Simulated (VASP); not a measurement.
# Li3ClO (Pmm2) in VASP: further runs

Li3ClO is run at these levels: PBEsol; tasks: single point.

Everything below comes from runs of VASP 6.6.1. Logs are shortened: lines on timing, memory, paths and dates and some standing lists are left out, and cuts for length are marked.

**1. The cell of the first run**

The structure is orthorhombic, space group Pmm2 (No. 25). Conventional cell: a = 3.908 Å, b = 3.908 Å, c = 3.908 Å, α = 90.00°, β = 90.00°, γ = 90.00°. Within 2.6 Å of Li (site symmetry mm2) lie 2 O at 1.95 Å. Li (site symmetry mm2) has 2 O at 1.95 Å and 8 Li at 2.69 to 2.84 Å and 4 Cl at 2.76 Å within 2.9 Å. Li (site symmetry mm2) has 2 O at 1.96 Å and 8 Li at 2.69 to 2.84 Å and 4 Cl at 2.69 to 2.84 Å within 2.9 Å. Cl (site symmetry mm2) has 12 Li at 2.69 to 2.84 Å and 8 O at 3.38 Å within 3.6 Å. O (site symmetry mm2) has 6 Li at 1.95 to 1.96 Å within 2.6 Å.

**2. Single point, PBEsol**

File INCAR:

```
  ALGO = Normal
  EDIFF = 1E-6
  ENCUT = 750
  GGA = PS
  GGA_COMPAT = False
  ISIF = 2
  ISMEAR = 0
  LASPH = True
  LCHARG = False
  LREAL = False
  LWAVE = False
  NBANDS = 19
  NELM = 120
  PREC = Accurate
  SIGMA = 0.01
```

File KPOINTS:

```
k-points
0
Gamma
  6 6 6
```

File POSCAR:

```
Li3ClO
1.0
    3.9083370000      0.0000000000      0.0000000000
    0.0000000000      3.9083370000      0.0000000000
    0.0000000000      0.0000000000      3.9083370000
Li Cl O
3 1 1
Direct
    0.0000000000      0.5000000000      0.5000000000
    0.5000000000      0.0000000000      0.5000000000
    0.5000000000      0.4744136701      0.0000000000
    0.0000000000      0.0000000000      0.0000000000
    0.5000000000      0.5000000000      0.5000000000
```

Potentials or basis: VASP PAW PBE potentials, release 64 (Li_sv, Cl, O).

Command:

```console
> cat potpaw_PBE.64/Li_sv/POTCAR potpaw_PBE.64/Cl/POTCAR potpaw_PBE.64/O/POTCAR > POTCAR
> mpirun -np 1 vasp_std > vasp.out
```

OUTCAR:

```text
EDIFF = 1E-6
   ENCUT = 750
   GGA = PS
   ISIF = 2
   ISMEAR = 0
   LASPH = True
   LREAL = False
   NELM = 120
   PREC = Accurate

 ion  position               nearest neighbor table
   1  0.000  0.500  0.500-   5 1.95   5 1.95
   2  0.500  0.000  0.500-   5 1.95   5 1.95
   3  0.500  0.474  0.000-   5 1.96   5 1.96
   4  0.000  0.000  0.000-
   5  0.500  0.500  0.500-   1 1.95   2 1.95   2 1.95   1 1.95   3 1.96   3 1.96

  LATTYP: Found a simple cubic cell.
 ALAT       =     3.9083370000

  Lattice vectors:

 A1 = (   3.9083370000,   0.0000000000,   0.0000000000)
 A2 = (   0.0000000000,   3.9083370000,   0.0000000000)
 A3 = (   0.0000000000,   0.0000000000,   3.9083370000)

Analysis of symmetry for initial positions (statically):
=====================================================================
 Subroutine PRICEL returns:
 Original cell was already a primitive cell.

 Routine SETGRP: Setting up the symmetry group for a
 simple cubic supercell.

 Subroutine GETGRP returns: Found  4 space group operations
 (whereof  4 operations were pure point group operations)
 out of a pool of 48 trial point group operations.

The static configuration has the point symmetry C_2v.

Analysis of symmetry for dynamics (positions and initial velocities):
=====================================================================
 Subroutine PRICEL returns:
 Original cell was already a primitive cell.

 Routine SETGRP: Setting up the symmetry group for a
 simple cubic supercell.

 Subroutine GETGRP returns: Found  4 space group operations
 (whereof  4 operations were pure point group operations)
 out of a pool of 48 trial point group operations.

The dynamic configuration has the point symmetry C_2v.

 Subroutine INISYM returns: Found  4 space group operations
 (whereof  4 operations are pure point group operations),
 and found     1 'primitive' translations

----------------------------------------------------------------------------------------

                                     Primitive cell

  volume of cell :      59.7002

  direct lattice vectors                    reciprocal lattice vectors
     3.908337000  0.000000000  0.000000000     0.255863299  0.000000000  0.000000000
     0.000000000  3.908337000  0.000000000     0.000000000  0.255863299  0.000000000
     0.000000000  0.000000000  3.908337000     0.000000000  0.000000000  0.255863299

  length of vectors
     3.908337000  3.908337000  3.908337000     0.255863299  0.255863299  0.255863299

  position of ions in fractional coordinates (direct lattice)
     0.000000000  0.500000000  0.500000000
     0.500000000  0.000000000  0.500000000
     0.500000000  0.474413670  0.000000000
     0.000000000  0.000000000  0.000000000
     0.500000000  0.500000000  0.500000000

  ion indices of the primitive-cell ions
   primitive index   ion index
                 1           1
                 2           2
                 3           3
                 4           4
                 5           5

----------------------------------------------------------------------------------------

 KPOINTS: k-points

Automatic generation of k-mesh.
 Grid dimensions read from file:
 generate k-points for:    6    6    6

 Generating k-lattice:

  Cartesian coordinates                     Fractional coordinates (reciprocal lattice)
     0.042643883  0.000000000  0.000000000     0.166666667  0.000000000  0.000000000
     0.000000000  0.042643883  0.000000000     0.000000000  0.166666667  0.000000000
     0.000000000  0.000000000  0.042643883     0.000000000  0.000000000  0.166666667

  Length of vectors
     0.042643883  0.042643883  0.042643883

  Shift w.r.t. Gamma in fractional coordinates (k-lattice)
     0.000000000  0.000000000  0.000000000

 Subroutine IBZKPT returns following result:
 ===========================================

 Found     64 irreducible k-points:

 Following reciprocal coordinates:
            Coordinates               Weight
  0.000000  0.000000  0.000000      1.000000
  0.166667  0.000000  0.000000      2.000000
  0.000000  0.166667  0.000000      2.000000
  0.000000  0.000000  0.166667      2.000000
  0.333333  0.000000  0.000000      2.000000
  0.000000  0.333333  0.000000      2.000000
[... 16 lines left out ...]
 -0.166667  0.500000  0.000000      2.000000
  0.500000  0.000000  0.166667      2.000000
 [... further k-points ...]
   k-points           NKPTS =     64   k-points in BZ     NKDIM =     64   number of bands    NBANDS=     19
   number of dos      NEDOS =    301   number of ions     NIONS =      5
   total plane-waves  NPLWV =  46656
   dimension x,y,z NGX =    36 NGY =   36 NGZ =   36
   dimension x,y,z NGXF=    72 NGYF=   72 NGZF=   72
   ions per type =               3   1   1
   NGX,Y,Z   is equivalent  to a cutoff of  15.31, 15.31, 15.31 a.u.
   NGXF,Y,Z  is equivalent  to a cutoff of  30.63, 30.63, 30.63 a.u.
 SYSTEM =  unknown system
   PREC   = accura    normal or accurate (medium, high low for compatibility)
   ISTART =      0    job   : 0-new  1-cont  2-samecut
   ICHARG =      2    charge: 1-file 2-atom 10-const
   ISPIN  =      1    spin polarized calculation?
   LNONCOLLINEAR =      F non collinear calculations
   LSORBIT =      F    spin-orbit coupling
   LASPH  =      T    aspherical Exc in radial PAW
   ENCUT  =  750.0 eV  55.12 Ry    7.42 a.u.   8.73  8.73  8.73*2*pi/ulx,y,z
   NELM   =    120;   NELMIN=  2; NELMDL= -5     # of ELM steps
   EDIFF  = 0.1E-05   stopping-criterion for ELM
   LREAL  =      F    real-space projection
   EDIFFG = 0.1E-04   stopping-criterion for IOM
   NSW    =      0    number of steps for IOM
   IBRION =     -1    ionic relax: 0-MD 1-quasi-New 2-CG
   NFREE  =      0    steps in history (QN), initial steepest desc. (CG)
   ISIF   =      2    stress and relaxation
   ISYM   =      2    0-nonsym 1-usesym 2-fastsym
   POTIM  = 0.5000    time-step for ionic-motion
   TEBEG  =    0.0;   TEEND  =   0.0 temperature during run
   PSTRESS=    0.0 pullay stress
   NELECT =      22.0000    total number of electrons
   NUPDOWN=      -1.0000    fix difference up-down
   EMIN   =  10.00;   EMAX   =-10.00  energy-range for DOS
   EFERMI =   0.00;   METHOD = LEGACY
   ISMEAR =     0;   SIGMA  =   0.01  broadening in eV -4-tet -1-fermi 0-gaus
   EFERMI_NEDOS =   21; number of points for ismear=-14 and -15
   IALGO  =     38    algorithm
   IMIX   =      4    mixing-type and parameters
     AMIX     =   0.40;   BMIX     =  1.00
     AMIX_MAG =   1.60;   BMIX_MAG =  1.00
  volume/ion in A,a.u.               =      11.94        80.58
  Fermi-wavevector in a.u.,A,eV,Ry     =   1.173700  2.217971 18.742996  1.377571
  Thomas-Fermi vector in A             =   2.310109
   LORBIT       =      0    0 simple, 1 ext, 2 COOP (PROOUT), +10 PAW based schemes
   GGA     = PS    functional components
   LHFCALC =     F    Hartree Fock is set to
   AEXX    =    0.0000 exact exchange contribution
   IVDW    =     0    specifies the selected vdW correction
   LEPSILON=     F    determine dielectric tensor
   LRPA    =     F    only Hartree local field effects (RPA)
 non-spin polarized calculation
 Gauss-broadening in eV      SIGMA  =   0.01
  energy-cutoff  :      750.00
  volume of cell :       59.70
 maximum number of plane-waves:      2803
   NGX = 17   NGY = 17   NGZ = 17

 number of electron      22.0000008 magnetization

 Free energy of the ion-electron system (eV)
  ---------------------------------------------------
  ext. energy  EPLUGINS =         0.00000000
  ---------------------------------------------------
  free energy    TOTEN  =       -22.30037728 eV

  energy without entropy =      -22.30037728  energy(sigma->0) =      -22.30037728

 E-fermi :   1.7652     XC(G=0):  -9.2679

 val. band max:        1.6199261702   @ k =   0.5000   0.5000   0.0000
 cond. band min:       6.2255935890   @ k =   0.0000   0.0000   0.0000
 fundamental gap:      4.6056674188
 Fermi energy:         1.7651854963

 k-point     1 :       0.0000    0.0000    0.0000
  band No.  band energies     occupation
      1     -41.2109      2.00000
      2     -41.1432      2.00000
      3     -41.1385      2.00000
      4     -13.4103      2.00000
      5     -12.5395      2.00000
      6      -1.3617      2.00000
[... 11 lines left out ...]
     18      13.7052      0.00000
     19      13.7080      0.00000

 k-point     2 :       0.1667    0.0000    0.0000
  band No.  band energies     occupation
      1     -41.2069      2.00000
      2     -41.1432      2.00000
      3     -41.1421      2.00000
      4     -13.3600      2.00000
      5     -12.5963      2.00000
      6      -1.4919      2.00000
[... 11 lines left out ...]
     18      13.2108      0.00000
     19      13.2231      0.00000

 k-point     3 :       0.0000    0.1667    0.0000
  band No.  band energies     occupation
      1     -41.2066      2.00000
      2     -41.1467      2.00000
      3     -41.1389      2.00000
      4     -13.3599      2.00000
      5     -12.5962      2.00000
      6      -1.4827      2.00000
[... 11 lines left out ...]
     18      13.1945      0.00000
     19      13.2107      0.00000

 k-point     4 :       0.0000    0.0000    0.1667
  band No.  band energies     occupation
      1     -41.2065      2.00000
      2     -41.1468      2.00000
      3     -41.1389      2.00000
      4     -13.3597      2.00000
      5     -12.5960      2.00000
      6      -1.4879      2.00000
[... 407 lines left out ...]
     18      13.1829      0.00000
     19      15.5425      0.00000

 k-point    23 :      -0.1667    0.5000    0.0000
  band No.  band energies     occupation
      1     -41.1838      2.00000
      2     -41.1649      2.00000
      3     -41.1417      2.00000
      4     -13.1392      2.00000
      5     -12.8193      2.00000
      6      -2.0330      2.00000
[... 11 lines left out ...]
     18      13.1855      0.00000
     19      15.3653      0.00000

 k-point    24 :       0.5000    0.0000    0.1667
  band No.  band energies     occupation
      1     -41.1868      2.00000
      2     -41.1577      2.00000
      3     -41.1459      2.00000
      4     -13.1388      2.00000
      5     -12.8194      2.00000
      6      -2.0394      2.00000
[... 11 lines left out ...]
     18      13.1964      0.00000
     19      15.4123      0.00000

 [... further k-points ...]
[... 5 lines left out ...]
  --------------------------------------------------------------------------------------
  -------------------------------------------------------------------------------------
  Total       -1.0137635     -1.0020127     -1.0077453      0.0000000      0.0000000      0.0000000
  in kB      -27.2064076    -26.8910511    -27.0448981      0.0000000      0.0000000      0.0000000
  external PRESSURE =     -27.0474523 kB  Pullay stress =       0.0000000 kB

 VOLUME and BASIS-vectors are now :
 -----------------------------------------------------------------------------
  energy-cutoff  :      750.00
  volume of cell :       59.70
      direct lattice vectors                 reciprocal lattice vectors
     3.908337000  0.000000000  0.000000000     0.255863299  0.000000000  0.000000000
     0.000000000  3.908337000  0.000000000     0.000000000  0.255863299  0.000000000
     0.000000000  0.000000000  3.908337000     0.000000000  0.000000000  0.255863299

 POSITION                                       TOTAL-FORCE (eV/Angst)
 -----------------------------------------------------------------------------------
      0.00000      1.95417      1.95417         0.000000      0.028315      0.000000
      1.95417      0.00000      1.95417         0.000000     -0.109551      0.000000
      1.95417      1.85417      0.00000         0.000000      0.151846      0.000000
      0.00000      0.00000      0.00000         0.000000      0.031853      0.000000
      1.95417      1.95417      1.95417         0.000000     -0.102464      0.000000
 -----------------------------------------------------------------------------------
    total drift:                                0.000000     -0.000063     -0.000002

  FREE ENERGIE OF THE ION-ELECTRON SYSTEM (eV)
  ---------------------------------------------------
  free  energy   TOTEN  =       -22.3003772817 eV

  energy  without entropy=      -22.3003772817  energy(sigma->0) =      -22.30037728
```

It took 87 s on 1 thread of Intel Xeon 8259CL, shared host; peak memory 0.27 GiB.

Results:

| Property | Result |
| --- | --- |
| Free energy | -22.3004 eV |
| Pressure | -2.7 GPa |
| Largest force | 0.152 eV/Å |
| Band gap on the k mesh | 4.61 eV (least direct gap 4.71 eV) |

Forces in eV/Å, atoms in the order of the input:
```
Li   0.000  0.028  0.000
Li   0.000 -0.110  0.000
Li   0.000  0.152  0.000
Cl   0.000  0.032  0.000
O    0.000 -0.102  0.000
```

Caveat: the PAW data sets were made with another functional, which shifts forces and pressure a little. A k mesh can miss the band edges.

**3. Single point, PBEsol**

File INCAR:

```
PREC = Accurate ; ENCUT = 750
EDIFF = 1E-6 ; ISMEAR = 0
SIGMA = 0.01 ; LREAL = False
LASPH = True ; NELM = 120
ALGO = Normal ; ISIF = 2
LWAVE = False ; LCHARG = True
GGA = PS ; LELF = True
LVHAR = True ; NBANDS = 19
GGA_COMPAT = False
```

File KPOINTS:

```
Automatic mesh
0
Gamma
  6 6 6
```

Changes to POSCAR since step 2:

```diff
@@ -10,3 +10,3 @@
     0.5000000000      0.0000000000      0.5000000000
-    0.5000000000      0.4744136701      0.0000000000
+    0.5000000000      0.5255863299      0.0000000000
     0.0000000000      0.0000000000      0.0000000000
```

Potentials or basis: VASP PAW PBE potentials, release 64 (Li_sv, Cl, O).

Command:

```console
> cat potpaw_PBE.64/Li_sv/POTCAR potpaw_PBE.64/Cl/POTCAR potpaw_PBE.64/O/POTCAR > POTCAR
> mpirun -np 1 vasp_std > vasp.out
```

It took 90 s on 1 thread of Intel Xeon 8259CL, shared host; peak memory 0.27 GiB.

Results (log left out):

```
Free energy            : -22.3004 eV
Pressure               : -2.7 GPa
Largest force          : 0.152 eV/Å
Band gap on the k mesh : 4.61 eV (least direct gap 4.71 eV)
```

Forces in eV/Å, atoms in the order of the input:
```
Li   0.000 -0.028  0.000
Li   0.000  0.110  0.000
Li   0.000 -0.152  0.000
Cl   0.000 -0.032  0.000
O    0.000  0.102  0.000
```

Levels at points of the mesh, in eV from the valence-band top:
| k point | band 9 | band 10 | band 11 | band 12 | band 13 | band 14 |
| --- | --- | --- | --- | --- | --- | --- |
| (0.00, 0.00, 0.00) | -0.50 | -0.50 | -0.50 | 4.61 | 6.90 | 6.92 |
| (0.50, 0.00, 0.00) | -1.07 | -1.07 | -0.98 | 6.36 | 6.42 | 8.83 |
| (0.00, 0.50, 0.00) | -1.07 | -1.06 | -0.98 | 6.35 | 6.41 | 8.88 |
| (0.00, 0.00, 0.50) | -1.08 | -1.07 | -0.99 | 6.36 | 6.40 | 8.86 |
| (0.50, 0.50, 0.00) | -0.86 | 0.00 | 0.00 | 4.71 | 6.68 | 7.82 |
| (0.00, 0.50, 0.50) | -0.87 | 0.00 | 0.00 | 4.72 | 6.68 | 7.84 |
| (0.50, 0.00, 0.50) | -0.88 | -0.01 | 0.00 | 4.72 | 6.67 | 7.84 |
| (0.50, 0.50, 0.50) | -0.72 | -0.71 | -0.71 | 8.56 | 8.57 | 8.59 |

Caveat: the PAW data sets were made with another functional, which shifts forces and pressure a little.
